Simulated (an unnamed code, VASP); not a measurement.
# NiHO2 (NiHO2 monolayer) in two plane-wave programs

One calculation is typed for both programs; each brings its own data sets. How far apart do they land? The cell is taken from a series of runs on this material, whose earlier steps may have relaxed, scaled, displaced or heated it; both programs get it as it stands.

Calculated with the unnamed code; plane waves, with VASP 6.6.1 beside it; PBE, DFT+U.

## (1) Set-up

The cell holds 12 atoms: 3 Ni, 6 O and 3 H. Its edges and angles: a = 2.979 Å, b = 8.936 Å, c = 17.990 Å, α = 90.0°, β = 90.0°, γ = 120.0°. It derives from NiHO2. One layer cut from the bulk crystal, unrelaxed. Vacuum lies along c.

## (2) the unnamed code: single point, PBE, DFT+U, pair 1

The unnamed code runs on its default PAW (the set named soft_2) files.

A single point takes one fixed geometry, so differences don't come from the geometry; what else differs is listed under the comparison.

Contents of input.yaml:

```yaml
crystal:
  lattice:
    - [2.978559138, 2.89e-07, 0.0]
    - [-4.467839457, 7.738523208, 0.0]
    - [0.0, 0.0, 17.990392]
  atoms:
    - { symbol: Ni, position: [0.666667, 0.111111, 0.472014], spin: 2.0 }
    - { symbol: Ni, position: [0.666667, 0.444444333, 0.472014], spin: 2.0 }
    - { symbol: Ni, position: [0.666667, 0.777777667, 0.472014], spin: -2.0 }
    - { symbol: O, position: [3.33e-07, 0.333333222, 0.416889] }
    - { symbol: O, position: [3.33e-07, 0.666666556, 0.416889] }
    - { symbol: O, position: [3.33e-07, 0.999999889, 0.416889] }
    - { symbol: O, position: [0.333333667, 0.222222111, 0.528454] }
    - { symbol: O, position: [0.333333667, 0.555555444, 0.528454] }
    - { symbol: O, position: [0.333333667, 0.888888778, 0.528454] }
    - { symbol: H, position: [0.333333667, 0.222222111, 0.583111] }
    - { symbol: H, position: [0.333333667, 0.555555444, 0.583111] }
    - { symbol: H, position: [0.333333667, 0.888888778, 0.583111] }
magnetization:
  spin_polarized: true
kpoints:
  mp_grid: { grid: [15, 5, 1] }
hamiltonian:
  xc: pbe
  hubbard:
    sites:
      - { species: Ni, l: d, u_eff: 6.0 }
      - { site: 0, l: d, u_eff: 6.0, starting_ns: [{ spin: up, occupation_matrix: ni1_major }, { spin: down, occupation_matrix: ni1_minor }] }
      - { site: 1, l: d, u_eff: 6.0, starting_ns: [{ spin: up, occupation_matrix: ni1_major }, { spin: down, occupation_matrix: ni1_minor }] }
      - { site: 2, l: d, u_eff: 6.0, starting_ns: [{ spin: up, occupation_matrix: ni1_minor }, { spin: down, occupation_matrix: ni1_major }] }
    projectors: ortho-atomic
    occupation_matrices:
      ni1_major:
        matrix:
          - [0.996, 0.0, 0.0, 0.0, 0.0]
          - [0.0, 0.955, 0.0, 0.0, 0.03]
          - [0.0, 0.0, 0.955, 0.03, 0.0]
          - [0.0, 0.0, 0.03, 0.968, 0.0]
          - [0.0, 0.03, 0.0, 0.0, 0.968]
      ni1_minor:
        matrix:
          - [0.997, 0.0, 0.0, 0.0, 0.0]
          - [0.0, 0.5, 0.0, 0.0, 0.376]
          - [0.0, 0.0, 0.5, 0.376, 0.0]
          - [0.0, 0.0, 0.376, 0.713, 0.0]
          - [0.0, 0.376, 0.0, 0.0, 0.713]
scf:
  occupations: { method: fermi_dirac, width: 0.05 }
output:
  eigenvalues: true
```

Started as:

```sh
dft run input.yaml --threads 4 --pin off --max-ram 8192MiB --backend cpu --events-out ev --progress --plain --runs-dir out
```

Numbers of over 12 decimals in the logs are rounded to 6 here.

The log of the run:

```text
Engine: dft, aarch64-unknown-linux-gnu
Pseudopotentials: kind: paw
Pseudopotential: Ni, paw, valence charge 18, recommended cutoff 420 eV (normal), Ni.paw
Pseudopotential: O, paw, valence charge 6, recommended cutoff 420 eV (normal), O.paw
Pseudopotential: H, paw, valence charge 1, recommended cutoff 420 eV (normal), H.paw
Functional definition: PBE
  parameter kappa = 0.804
  parameter beta = 0.066725
  exchange = pbe_x(kappa = kappa, mu = beta*pi^2/3)
  correlation = pbe_c(beta = beta)
Crystal: 12 atoms, lattice volume = 414.672 Å³
Basis set: ecut = 420 eV, 8005 PW (Γ)
Bands: 62, of which v1, the nominal top of the filled ones, is band 47 counted from 1 (46 counted from 0)
Symmetry: 2 space group operations
Space group: Cm (ITA 8), of the structure as read, at distance tolerance 7.5e-5 Å
Magnetic group: BNS 8.32 (UNI 39), of the structure as read, at distance tolerance 7.5e-5 Å
k-points: 24 of 75 (time reversal used)
Non-local potential: Ni, projectors of the file, l = 0: 3, l = 1: 2, l = 2: 3, l = 3: 1
Non-local potential: O, projectors of the file, l = 0: 2, l = 1: 2, l = 2: 1
Non-local potential: H, projectors of the file, l = 0: 2, l = 1: 1
PAW form: soft (Blöchl's): semilocal exchange-correlation on the pseudo side does not see the compensation charge
PAW one-centre angular grid: Ni, 590 points (default); XC on 64 Gauss nodes
PAW one-centre angular grid: O, 110 points (default); XC on 64 Gauss nodes
PAW one-centre angular grid: H, 110 points (default); XC on 64 Gauss nodes
Initial density: superposition of atomic densities (neutral atoms: chi_scale 0, normalization atom)
Starting moments: Σ|m| = 6 μB on 3 of 12 sites
Initial wavefunctions: pseudopotential atomic-orbital guess
Functional: x = pbe(κ = 0.804, μ = 0.219515), c = pbe(β = 0.066725)
SCF iter   1: F=—  HF=-20962.079529 eV  |F-HF|=—  |Δ(HF+E_count)|=         —  Δρ=4.79e-2 (↑4.29e-2 ↓4.79e-2)  dr2=2.53e1  dr2_m=1.76e0  M=0.999 μB ∫|m|=5.038 μB  β_m=0.30  ethr=3.10e-3  ⟨swp⟩=6.8  Hψ=12696  notcnv=0  defer=106
preconditioner: auto → none  [metal: Δε(μ)=0.003 eV  Ē_g=14.195 eV  σ=0.050 eV  W_gap=0.02  n_scr=48 (ndim 8)  ℏωp=15.1 eV  f_vac=0.697  D(μ)=9.71/eV (n_scr^D=46)  sad-step TF]
SCF iter   2: F=—  HF=-20959.103232 eV  |F-HF|=—  |Δ(HF+E_count)|=    2.98e0  Δρ=2.91e-2 (↑2.33e-2 ↓2.91e-2)  dr2=7.46e0  dr2_m=9.48e-1  M=0.778 μB ∫|m|=5.072 μB  β_m=0.30  ethr=3.10e-3  ⟨swp⟩=2.7  Hψ=5509  notcnv=0  defer=461
SCF iter   3: F=—  HF=-20957.655221 eV  |F-HF|=—  |Δ(HF+E_count)|=    1.45e0  Δρ=2.27e-2 (↑1.59e-2 ↓2.27e-2)  dr2=3.66e0  dr2_m=5.17e-1  M=1.728 μB ∫|m|=5.240 μB  β_m=0.30  ethr=3.10e-3  ⟨swp⟩=4.8  Hψ=6537  notcnv=0  defer=453
SCF iter   4: F=—  HF=-20959.080525 eV  |F-HF|=—  |Δ(HF+E_count)|=    1.43e0  Δρ=4.51e-2 (↑4.51e-2 ↓2.59e-2)  dr2=2.48e1  dr2_m=2.05e0  M=-0.953 μB ∫|m|=6.289 μB  β_m=0.30  ethr=3.10e-3  ⟨swp⟩=3.0  Hψ=4924  notcnv=0  defer=414
SCF iter   5: F=—  HF=-20957.593258 eV  |F-HF|=—  |Δ(HF+E_count)|=    1.49e0  Δρ=1.40e-2 (↑1.40e-2 ↓9.24e-3)  dr2=1.01e0  dr2_m=2.19e-1  M=0.614 μB ∫|m|=5.410 μB  β_m=0.30  ethr=3.10e-3  ⟨swp⟩=2.1  Hψ=4007  notcnv=0  defer=414
SCF iter   6: F=—  HF=-20957.885060 eV  |F-HF|=—  |Δ(HF+E_count)|=   2.92e-1  Δρ=2.09e-2 (↑1.86e-2 ↓2.09e-2)  dr2=7.73e0  dr2_m=4.70e-1  M=1.743 μB ∫|m|=5.509 μB  β_m=0.30  ethr=1.09e-3  ⟨swp⟩=2.2  Hψ=4338  notcnv=0  defer=414
SCF iter   7: F=—  HF=-20957.819291 eV  |F-HF|=—  |Δ(HF+E_count)|=   6.58e-2  Δρ=1.68e-2 (↑1.68e-2 ↓1.37e-2)  dr2=4.47e0  dr2_m=2.39e-1  M=1.144 μB ∫|m|=5.465 μB  β_m=0.30  ethr=1.09e-3  ⟨swp⟩=2.1  Hψ=3949  notcnv=0  defer=409
SCF iter   8: F=—  HF=-20957.602461 eV  |F-HF|=—  |Δ(HF+E_count)|=   2.17e-1  Δρ=4.43e-3 (↑3.73e-3 ↓4.43e-3)  dr2=1.49e-1  dr2_m=2.93e-2  M=1.104 μB ∫|m|=5.448 μB  β_m=0.30  ethr=1.09e-3  ⟨swp⟩=2.0  Hψ=3484  notcnv=0  defer=409
SCF iter   9: F=—  HF=-20957.607286 eV  |F-HF|=—  |Δ(HF+E_count)|=   4.82e-3  Δρ=2.77e-3 (↑2.77e-3 ↓2.63e-3)  dr2=3.10e-2  dr2_m=1.93e-2  M=0.970 μB ∫|m|=5.500 μB  β_m=1.00  ethr=1.60e-4  ⟨swp⟩=2.1  Hψ=3507  notcnv=0  defer=409
SCF iter  10: F=—  HF=-20957.617491 eV  |F-HF|=—  |Δ(HF+E_count)|=   1.02e-2  Δρ=2.19e-3 (↑2.12e-3 ↓2.19e-3)  dr2=2.03e-2  dr2_m=1.01e-2  M=0.794 μB ∫|m|=5.571 μB  β_m=0.30  ethr=3.34e-5  ⟨swp⟩=2.0  Hψ=4389  notcnv=0  defer=409
[...]
SCF iter  47: F=—  HF=-20957.633509 eV  |F-HF|=—  |Δ(HF+E_count)|=   5.95e-7  Δρ=1.78e-5 (↑1.40e-5 ↓1.78e-5)  dr2=1.86e-6  dr2_m=4.66e-7  M=0.406 μB ∫|m|=5.833 μB  β_m=0.49  ethr=2.53e-9  ⟨swp⟩=2.5  Hψ=4824  notcnv=0  defer=409
SCF iter  48: F=—  HF=-20957.633511 eV  |F-HF|=—  |Δ(HF+E_count)|=   1.84e-6  Δρ=2.81e-5 (↑2.81e-5 ↓2.61e-5)  dr2=1.39e-5  dr2_m=7.20e-7  M=0.408 μB ∫|m|=5.833 μB  β_m=0.37  ethr=2.00e-9  ⟨swp⟩=2.0  Hψ=4172  notcnv=0  defer=409  recentre
SCF iter  49: F=—  HF=-20957.633511 eV  |F-HF|=—  |Δ(HF+E_count)|=   9.09e-9  Δρ=3.22e-5 (↑3.17e-5 ↓3.22e-5)  dr2=1.84e-5  dr2_m=1.49e-6  M=0.405 μB ∫|m|=5.833 μB  β_m=0.26  ethr=2.00e-9  ⟨swp⟩=2.0  Hψ=4077  notcnv=0  defer=409
SCF iter  50: F=—  HF=-20957.633511 eV  |F-HF|=—  |Δ(HF+E_count)|=   3.16e-7  Δρ=1.51e-5 (↑1.51e-5 ↓6.77e-6)  dr2=1.85e-6  dr2_m=2.19e-7  M=0.405 μB ∫|m|=5.834 μB  β_m=0.23  ethr=2.00e-9  ⟨swp⟩=2.0  Hψ=4083  notcnv=0  defer=409
SCF iter  51: F=—  HF=-20957.633511 eV  |F-HF|=—  |Δ(HF+E_count)|=   4.47e-7  Δρ=1.43e-5 (↑1.43e-5 ↓8.40e-6)  dr2=2.75e-6  dr2_m=1.63e-7  M=0.406 μB ∫|m|=5.833 μB  β_m=0.19  ethr=1.99e-9  ⟨swp⟩=2.0  Hψ=4094  notcnv=0  defer=409
SCF iter  52: F=—  HF=-20957.633511 eV  |F-HF|=—  |Δ(HF+E_count)|=   4.92e-8  Δρ=6.34e-6 (↑6.34e-6 ↓5.60e-6)  dr2=4.63e-7  dr2_m=6.14e-8  M=0.406 μB ∫|m|=5.833 μB  β_m=0.59  ethr=1.99e-9  ⟨swp⟩=1.0  Hψ=2567  notcnv=0  defer=409
SCF iter  53: F=—  HF=-20957.633512 eV  |F-HF|=—  |Δ(HF+E_count)|=   5.09e-7  Δρ=1.51e-5 (↑1.51e-5 ↓8.97e-6)  dr2=3.01e-6  dr2_m=1.47e-7  M=0.407 μB ∫|m|=5.832 μB  β_m=0.41  ethr=4.98e-10  ⟨swp⟩=2.0  Hψ=4091  notcnv=0  defer=409  recentre
SCF iter  54: F=—  HF=-20957.633512 eV  |F-HF|=—  |Δ(HF+E_count)|=   2.59e-8  Δρ=6.74e-6 (↑6.74e-6 ↓5.87e-6)  dr2=7.85e-7  dr2_m=3.46e-8  M=0.406 μB ∫|m|=5.832 μB  β_m=0.34  ethr=4.98e-10  ⟨swp⟩=2.0  Hψ=4107  notcnv=0  defer=409
SCF iter  55: F=—  HF=-20957.633512 eV  |F-HF|=—  |Δ(HF+E_count)|=   9.57e-8  Δρ=4.41e-6 (↑4.13e-6 ↓4.41e-6)  dr2=2.16e-7  dr2_m=2.43e-8  M=0.407 μB ∫|m|=5.832 μB  β_m=0.28  ethr=4.98e-10  ⟨swp⟩=2.0  Hψ=4065  notcnv=0  defer=409
SCF iter  56: F=-20957.633512 eV  HF=-20957.633512 eV  |F-HF|=2.02e-8  |Δ(HF+E_count)|=   2.72e-8  Δρ=2.20e-6 (↑2.20e-6 ↓1.97e-6)  dr2=3.44e-8  dr2_m=6.90e-9  M=0.406 μB ∫|m|=5.833 μB  ethr=1.08e-10  ⟨swp⟩=17.4  Hψ=16011  notcnv=0
SCF 1 converged in 56 iterations: F = -20957.633512 eV  dr2 = 3.44e-8
  greatest PAW one-centre occupation: 1.002 electrons in one spin orbital (limit 2), on the Ni atom at site 2 (counted from 0), in its partial waves of l = 1
SCF converged after 56 iterations
Magnetization: 0.4064 μB (46.7032 up, 46.2968 down)
Absolute magnetization: 5.8448 μB (∫|ρ↑−ρ↓|, with the PAW one-centre terms)
Spin contamination: 2.6133 ħ² per cell (⟨S²⟩ above its minimum at these occupations)
Per-site moments (μB) at R_I (Å): [(1.362537, 0.818870), (1.391782, 0.818870), (-1.489916, 0.818870), (-0.446602, 0.818870), (0.0054095, 0.818870), (-0.388002, 0.818870), (0.014366, 0.405612), (-0.00163319, 0.405612), (-0.00852826, 0.405612), (0.00306557, 0.405612), (0.000949114, 0.405612), (-0.00121483, 0.405612)]
Free energy (F): -20957.633512 eV
Harris-Foulkes:  -20957.633512 eV  (|F-HF|=2.02e-8)
Internal energy: -20957.568004 eV  (E = F + TS)
E sigma→0 (E₀):  -20957.600758 eV
Entropy (-TS):   -0.065508 eV (-5.459 meV/atom)
Fermi energy:    -2.127733 eV
--- Per-component energies (eV) ---
  E_band       = -2419.404433
  E_kinetic    = 1907.924276
  E_local      = -86782.600964  (includes V_loc(G=0)·N_el)
  E_nonlocal   = 2204.956655
  E_hartree    = 41499.837516
  E_xc         = -713.137802
  E_vxc        = -912.994623  (∫ρ·V_xc dr)
  E_hubbard    = 4.583479  (on-site DFT+U / exact-exchange correction)
  E_vhub       = -65.256006  (the Hubbard potential's part of the band-sum identity)
  E_paw        = -5829.998978  (= ΣΔE_a)
  E_vpaw       = -1771.125770  (= ΣTr[D̂ρ^β])
  E_aug_tail   = 0.012756  (compensation charges beyond the density's cutoff)
  E_ewald      = 26750.855058
  E_smearing   = -0.065508  (= −TS)
  E_closure    = 0.000000  (closes the sum)
  Σ components = -20957.633512   (vs F -20957.633512, Δ=0.00e0)
--- Specified on-site occupations, and those of the state reported ---
  electrons in the specified blocks: 24.7950 specified, 24.8076 found
  site 2 (l=d) ↓: largest change of an orbital's occupation 0.0351; electrons 4.8420 specified, 4.8814 found; spectral distance 0.0362
  site 0 (l=d) ↓: largest change of an orbital's occupation 0.0232; electrons 3.4230 specified, 3.4430 found; spectral distance 0.0176
  site 0 (l=d) ↑: largest change of an orbital's occupation 0.0210; electrons 4.8420 specified, 4.8218 found; spectral distance 0.0205
  site 1 (l=d) ↓: largest change of an orbital's occupation 0.0190; electrons 3.4230 specified, 3.4320 found; spectral distance 0.0149
  site 1 (l=d) ↑: largest change of an orbital's occupation 0.0159; electrons 4.8420 specified, 4.8359 found; spectral distance 0.0141
  site 2 (l=d) ↑: largest change of an orbital's occupation 0.0150; electrons 3.4230 specified, 3.3935 found; spectral distance 0.0180
--- Band table (eV; the first three rows and the last of 48) ---
  k-point 0 ↑: bands = [... 43 lower, -3.1531, -3.0088, -2.3655, -1.7166, -1.6418, -1.4160, -0.3999, 1.3272, ... 11 higher]
  k-point 1 ↑: bands = [... 43 lower, -3.0807, -2.9962, -2.3592, -1.8073, -1.6272, -1.4350, -0.2967, 0.9780, ... 11 higher]
  k-point 2 ↑: bands = [... 43 lower, -3.0026, -2.9240, -2.2861, -2.0331, -1.5936, -1.4758, -0.0122, 0.4422, ... 11 higher]
  k-point 23 ↓: bands = [... 43 lower, -3.7049, -3.3946, -2.2101, -2.1583, 0.7880, 0.8763, 1.0759, 1.1295, ... 11 higher]
Occupation matrices written to <dir>
```

Wall time 1.9 min (4 threads of Arm Neoverse V2, shared host); peak memory 1.5 GiB.

[end of part 1 of 3]

[Lines on the potential files, build, host, timing and source positions are cut from VASP's logs without a mark.]

[Logs are printed without paths, hosts, clocks, repeated set-up lines and the standing remarks that a program may print on its own settings, such as how far it seeks lower states.]

[Hosts, paths, dates, database ids (printed as entryN), source tags and the programs' standing remarks are cut or masked in the printed files.]

[VASP runs that did not converge can be left out without a line of their own.]
